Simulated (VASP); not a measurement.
# BaAlGe (P-6m2) in VASP: single point with LDA

Aim: the single point of BaAlGe with LDA.

All numbers are computed with VASP 6.6.1; they aren't measurements. Logs are shortened: lines on timing, memory, paths and dates and some standing lists are left out, and cuts for length are marked.

### 1 The cell of the first run

The structure is hexagonal, space group P-6m2 (No. 187). Conventional cell: a = 4.353 Å, b = 4.353 Å, c = 5.228 Å, α = 90.00°, β = 90.00°, γ = 120.00°. Ba (site symmetry -6m2) has 6 Al at 3.63 Å and 6 Ge at 3.63 Å and 6 Ba at 4.35 Å within 4.8 Å. Al (site symmetry -6m2) has 3 Ge at 2.51 Å within 3.3 Å. Ge (site symmetry -6m2) has 3 Al at 2.51 Å within 3.3 Å.

### 2 Single point, LDA

The input, INCAR:

```
ALGO = Normal ; EDIFF = 1E-6
ENCUT = 520 ; GGA = CA
ISIF = 2 ; ISMEAR = -1
LASPH = T ; LCHARG = F
LREAL = F ; LWAVE = F
NBANDS = 20 ; NELM = 60
PREC = Accurate ; SIGMA = 0.05
```

The input, KPOINTS:

```
k-points
0
Gamma
  8 8 6
```

The input, POSCAR:

```
BaAlGe
1.0
    4.3526167746      0.0000000000      0.0000000000
   -2.1763083873      3.7694766997      0.0000000000
    0.0000000000      0.0000000000      5.2277673000
Ba Al Ge
1 1 1
Direct
    0.0000000000      0.0000000000      0.0000000000
    0.6666666667      0.3333333333      0.5000000000
    0.3333333333      0.6666666667      0.5000000000
```

Potentials or basis: VASP PAW LDA potentials, release 64 (Ba_sv, Al, Ge_d).

Run with:

```
$ cat potpaw_LDA.64/Ba_sv/POTCAR potpaw_LDA.64/Al/POTCAR potpaw_LDA.64/Ge_d/POTCAR > POTCAR
$ mpirun -np 1 vasp_std > vasp.out
```

OUTCAR:

```text
EDIFF = 1E-6
   ENCUT = 520
   GGA = CA
   ISIF = 2
   ISMEAR = -1
   LASPH = T
   LREAL = F
   NELM = 60
   PREC = Accurate

 ion  position               nearest neighbor table
   1  0.000  0.000  0.000-   2 3.63   3 3.63   2 3.63   3 3.63   3 3.63   3 3.63   2 3.63   2 3.63
                             2 3.63   2 3.63   3 3.63   3 3.63
   2  0.667  0.333  0.500-   3 2.51   3 2.51   3 2.51   1 3.63   1 3.63   1 3.63   1 3.63   1 3.63
                             1 3.63
   3  0.333  0.667  0.500-   2 2.51   2 2.51   2 2.51   1 3.63   1 3.63   1 3.63   1 3.63   1 3.63
                             1 3.63

  LATTYP: Found a hexagonal cell.
 ALAT       =     4.3526167746
 C/A-ratio  =     1.2010630778

  Lattice vectors:

 A1 = (   4.3526167746,   0.0000000000,   0.0000000000)
 A2 = (  -2.1763083873,   3.7694766997,   0.0000000000)
 A3 = (   0.0000000000,   0.0000000000,   5.2277673000)

Analysis of symmetry for initial positions (statically):
=====================================================================
 Subroutine PRICEL returns:
 Original cell was already a primitive cell.

 Routine SETGRP: Setting up the symmetry group for a
 hexagonal supercell.

 Subroutine GETGRP returns: Found 12 space group operations
 (whereof 12 operations were pure point group operations)
 out of a pool of 24 trial point group operations.

The static configuration has the point symmetry D_3h.

Analysis of symmetry for dynamics (positions and initial velocities):
=====================================================================
 Subroutine PRICEL returns:
 Original cell was already a primitive cell.

 Routine SETGRP: Setting up the symmetry group for a
 hexagonal supercell.

 Subroutine GETGRP returns: Found 12 space group operations
 (whereof 12 operations were pure point group operations)
 out of a pool of 24 trial point group operations.

The dynamic configuration has the point symmetry D_3h.

 Subroutine INISYM returns: Found 12 space group operations
 (whereof 12 operations are pure point group operations),
 and found     1 'primitive' translations

----------------------------------------------------------------------------------------

                                     Primitive cell

  volume of cell :      85.7724

  direct lattice vectors                    reciprocal lattice vectors
     4.352616775  0.000000000  0.000000000     0.229746852  0.132644407  0.000000000
    -2.176308387  3.769476700  0.000000000     0.000000000  0.265288813  0.000000000
     0.000000000  0.000000000  5.227767300     0.000000000  0.000000000  0.191286249

  length of vectors
     4.352616775  4.352616775  5.227767300     0.265288813  0.265288813  0.191286249

  position of ions in fractional coordinates (direct lattice)
     0.000000000  0.000000000  0.000000000
     0.666666667  0.333333333  0.500000000
     0.333333333  0.666666667  0.500000000

  ion indices of the primitive-cell ions
   primitive index   ion index
                 1           1
                 2           2
                 3           3

----------------------------------------------------------------------------------------

 KPOINTS: k-points

Automatic generation of k-mesh.
 Grid dimensions read from file:
 generate k-points for:    8    8    6

 Generating k-lattice:

  Cartesian coordinates                     Fractional coordinates (reciprocal lattice)
     0.028718356  0.016580551  0.000000000     0.125000000 -0.000000000  0.000000000
     0.000000000  0.033161102  0.000000000     0.000000000  0.125000000  0.000000000
     0.000000000  0.000000000  0.031881042     0.000000000  0.000000000  0.166666667

  Length of vectors
     0.033161102  0.033161102  0.031881042

  Shift w.r.t. Gamma in fractional coordinates (k-lattice)
     0.000000000  0.000000000  0.000000000

 Subroutine IBZKPT returns following result:
 ===========================================

 Found     40 irreducible k-points:

 Following reciprocal coordinates:
            Coordinates               Weight
  0.000000  0.000000  0.000000      1.000000
  0.125000  0.000000  0.000000      6.000000
  0.250000  0.000000  0.000000      6.000000
  0.375000  0.000000  0.000000      6.000000
  0.500000  0.000000  0.000000      3.000000
  0.125000  0.125000  0.000000      6.000000
[... 16 lines left out ...]
  0.250000  0.000000  0.333333     12.000000
  0.375000  0.000000  0.333333     12.000000
 [... further k-points ...]
   k-points           NKPTS =     40   k-points in BZ     NKDIM =     40   number of bands    NBANDS=     20
   number of dos      NEDOS =    301   number of ions     NIONS =      3
   total plane-waves  NPLWV =  40960
   dimension x,y,z NGX =    32 NGY =   32 NGZ =   40
   dimension x,y,z NGXF=    64 NGYF=   64 NGZF=   80
   ions per type =               1   1   1
   NGX,Y,Z   is equivalent  to a cutoff of  12.22, 12.22, 12.72 a.u.
   NGXF,Y,Z  is equivalent  to a cutoff of  24.44, 24.44, 25.44 a.u.
 SYSTEM =  unknown system
   PREC   = accura    normal or accurate (medium, high low for compatibility)
   ISTART =      0    job   : 0-new  1-cont  2-samecut
   ICHARG =      2    charge: 1-file 2-atom 10-const
   ISPIN  =      1    spin polarized calculation?
   LNONCOLLINEAR =      F non collinear calculations
   LSORBIT =      F    spin-orbit coupling
   LASPH  =      T    aspherical Exc in radial PAW
   ENCUT  =  520.0 eV  38.22 Ry    6.18 a.u.   8.09  8.09  9.72*2*pi/ulx,y,z
   NELM   =     60;   NELMIN=  2; NELMDL= -5     # of ELM steps
   EDIFF  = 0.1E-05   stopping-criterion for ELM
   LREAL  =      F    real-space projection
   EDIFFG = 0.1E-04   stopping-criterion for IOM
   NSW    =      0    number of steps for IOM
   IBRION =     -1    ionic relax: 0-MD 1-quasi-New 2-CG
   NFREE  =      0    steps in history (QN), initial steepest desc. (CG)
   ISIF   =      2    stress and relaxation
   ISYM   =      2    0-nonsym 1-usesym 2-fastsym
   POTIM  = 0.5000    time-step for ionic-motion
   TEBEG  =    0.0;   TEEND  =   0.0 temperature during run
   PSTRESS=    0.0 pullay stress
   NELECT =      27.0000    total number of electrons
   NUPDOWN=      -1.0000    fix difference up-down
   EMIN   =  10.00;   EMAX   =-10.00  energy-range for DOS
   EFERMI =   0.00;   METHOD = LEGACY
   ISMEAR =    -1;   SIGMA  =   0.05  broadening in eV -4-tet -1-fermi 0-gaus
   EFERMI_NEDOS =   21; number of points for ismear=-14 and -15
   IALGO  =     38    algorithm
   IMIX   =      4    mixing-type and parameters
     AMIX     =   0.40;   BMIX     =  1.00
     AMIX_MAG =   1.60;   BMIX_MAG =  1.00
  volume/ion in A,a.u.               =      28.59       192.94
  Fermi-wavevector in a.u.,A,eV,Ry     =   1.113645  2.104484 16.874021  1.240206
  Thomas-Fermi vector in A             =   2.250232
   LORBIT       =      0    0 simple, 1 ext, 2 COOP (PROOUT), +10 PAW based schemes
   GGA     = CA    functional components
   LHFCALC =     F    Hartree Fock is set to
   AEXX    =    0.0000 exact exchange contribution
   IVDW    =     0    specifies the selected vdW correction
   LEPSILON=     F    determine dielectric tensor
   LRPA    =     F    only Hartree local field effects (RPA)
 non-spin polarized calculation
  energy-cutoff  :      520.00
  volume of cell :       85.77
 maximum number of plane-waves:      2332
   NGX = 17   NGY = 17   NGZ = 19

 number of electron      27.0000020 magnetization

 Free energy of the ion-electron system (eV)
  ---------------------------------------------------
  ext. energy  EPLUGINS =         0.00000000
  ---------------------------------------------------
  free energy    TOTEN  =       -13.15185049 eV

  energy without entropy =      -13.13857069  energy(sigma->0) =      -13.14521059

 E-fermi :   3.8488     XC(G=0):  -9.4565

 val. band max:        3.8351174733   @ k =   0.2500   0.1250   0.5000
 cond. band min:       3.8838451432   @ k =   0.2500   0.0000   0.0000
 fundamental gap:      0.0487276699
 Fermi energy:         3.8487984852

 k-point     1 :       0.0000    0.0000    0.0000
  band No.  band energies     occupation
      1     -24.0314      2.00000
      2     -20.4580      2.00000
      3     -20.4580      2.00000
      4     -20.4332      2.00000
      5     -20.4259      2.00000
      6     -20.4259      2.00000
[... 12 lines left out ...]
     19       7.6578      0.00000
     20       7.6612      0.00000

 k-point     2 :       0.1250    0.0000    0.0000
  band No.  band energies     occupation
      1     -24.0253      2.00000
      2     -20.4581      2.00000
      3     -20.4576      2.00000
      4     -20.4330      2.00000
      5     -20.4261      2.00000
      6     -20.4260      2.00000
[... 12 lines left out ...]
     19       7.4279      0.00000
     20       7.4567      0.00000

 k-point     3 :       0.2500    0.0000    0.0000
  band No.  band energies     occupation
      1     -24.0105      2.00000
      2     -20.4582      2.00000
      3     -20.4566      2.00000
      4     -20.4323      2.00000
      5     -20.4266      2.00000
      6     -20.4261      2.00000
[... 12 lines left out ...]
     19       7.3837      0.00000
     20       7.9576      0.00000

 k-point     4 :       0.3750    0.0000    0.0000
  band No.  band energies     occupation
      1     -23.9957      2.00000
      2     -20.4584      2.00000
      3     -20.4556      2.00000
      4     -20.4316      2.00000
      5     -20.4270      2.00000
      6     -20.4262      2.00000
[... 12 lines left out ...]
     19       8.3782      0.00000
     20       9.6259      0.00000

 k-point     5 :       0.5000    0.0000    0.0000
  band No.  band energies     occupation
      1     -23.9895      2.00000
      2     -20.4584      2.00000
      3     -20.4552      2.00000
      4     -20.4313      2.00000
      5     -20.4272      2.00000
      6     -20.4262      2.00000
[... 12 lines left out ...]
     19       9.0481      0.00000
     20       9.4492      0.00000

 k-point     6 :       0.1250    0.1250    0.0000
  band No.  band energies     occupation
      1     -24.0149      2.00000
      2     -20.4581      2.00000
      3     -20.4570      2.00000
      4     -20.4325      2.00000
      5     -20.4264      2.00000
      6     -20.4261      2.00000
[... 12 lines left out ...]
     19       7.7518      0.00000
     20       8.0065      0.00000

 k-point     7 :       0.2500    0.1250    0.0000
  band No.  band energies     occupation
      1     -24.0001      2.00000
      2     -20.4581      2.00000
      3     -20.4561      2.00000
      4     -20.4318      2.00000
      5     -20.4268      2.00000
      6     -20.4262      2.00000
[... 12 lines left out ...]
     19       8.0143      0.00000
     20       8.7915      0.00000
[... 277 lines left out ...]
 k-point    20 :       0.3750    0.2500    0.1667
  band No.  band energies     occupation
      1     -23.9847      2.00000
      2     -20.4574      2.00000
      3     -20.4559      2.00000
      4     -20.4311      2.00000
      5     -20.4268      2.00000
      6     -20.4266      2.00000
[... 12 lines left out ...]
     19       8.9071      0.00000
     20       9.5324      0.00000

 k-point    21 :       0.0000    0.0000    0.3333
  band No.  band energies     occupation
      1     -24.0290      2.00000
      2     -20.4580      2.00000
      3     -20.4580      2.00000
      4     -20.4332      2.00000
      5     -20.4260      2.00000
      6     -20.4260      2.00000
[... 12 lines left out ...]
     19       6.3523      0.00000
     20       8.0037      0.00000

 k-point    22 :       0.1250    0.0000    0.3333
  band No.  band energies     occupation
      1     -24.0230      2.00000
      2     -20.4581      2.00000
      3     -20.4576      2.00000
      4     -20.4329      2.00000
      5     -20.4261      2.00000
      6     -20.4261      2.00000
[... 12 lines left out ...]
     19       6.7694      0.00000
     20       8.7342      0.00000

 k-point    23 :       0.2500    0.0000    0.3333
  band No.  band energies     occupation
      1     -24.0086      2.00000
      2     -20.4583      2.00000
      3     -20.4566      2.00000
      4     -20.4322      2.00000
      5     -20.4263      2.00000
      6     -20.4262      2.00000
[... 12 lines left out ...]
     19       7.8256      0.00000
     20       8.4320      0.00000

 k-point    24 :       0.3750    0.0000    0.3333
  band No.  band energies     occupation
      1     -23.9940      2.00000
      2     -20.4585      2.00000
      3     -20.4556      2.00000
      4     -20.4315      2.00000
      5     -20.4265      2.00000
      6     -20.4263      2.00000
[... 12 lines left out ...]
     19       8.7986      0.00000
     20       9.4237      0.00000

 [... further k-points ...]
[... 5 lines left out ...]
  --------------------------------------------------------------------------------------
  -------------------------------------------------------------------------------------
  Total       -1.3205595     -1.3205595     -1.5930573      0.0000000      0.0000000      0.0000000
  in kB      -24.6672552    -24.6672552    -29.7573497      0.0000000      0.0000000      0.0000000
  external PRESSURE =     -26.3639533 kB  Pullay stress =       0.0000000 kB

 VOLUME and BASIS-vectors are now :
 -----------------------------------------------------------------------------
  energy-cutoff  :      520.00
  volume of cell :       85.77
      direct lattice vectors                 reciprocal lattice vectors
     4.352616775  0.000000000  0.000000000     0.229746852  0.132644407  0.000000000
    -2.176308387  3.769476700  0.000000000     0.000000000  0.265288813  0.000000000
     0.000000000  0.000000000  5.227767300     0.000000000  0.000000000  0.191286249

 POSITION                                       TOTAL-FORCE (eV/Angst)
 -----------------------------------------------------------------------------------
      0.00000      0.00000      0.00000         0.000000      0.000000      0.000000
      2.17631      1.25649      2.61388        -0.000000     -0.000000      0.000000
     -0.00000      2.51298      2.61388        -0.000000     -0.000000      0.000000
 -----------------------------------------------------------------------------------
    total drift:                               -0.000000      0.000000     -0.000000

  FREE ENERGIE OF THE ION-ELECTRON SYSTEM (eV)
  ---------------------------------------------------
  free  energy   TOTEN  =       -13.1518504927 eV

  energy  without entropy=      -13.1385706915  energy(sigma->0) =      -13.14521059
```

Run time: 26 s. Hardware: 1 thread of Intel Xeon 6975P-C (Granite Rapids), shared host; peak memory 0.21 GiB.

What came out:

```
Free energy            : -13.1519 eV
Pressure               : -2.6 GPa
Band gap on the k mesh : zero (an odd number of electrons rules out a gap without spin polarisation)
```

Stress tensor (GPa, compression positive):
```
-2.47  0.00  0.00
 0.00 -2.47  0.00
 0.00  0.00 -2.98
```

Caveat: spin-orbit coupling is left out, which moves the levels of the heavy elements.

The gap in the log of VASP goes by the Fermi energy; the results here count the filled bands.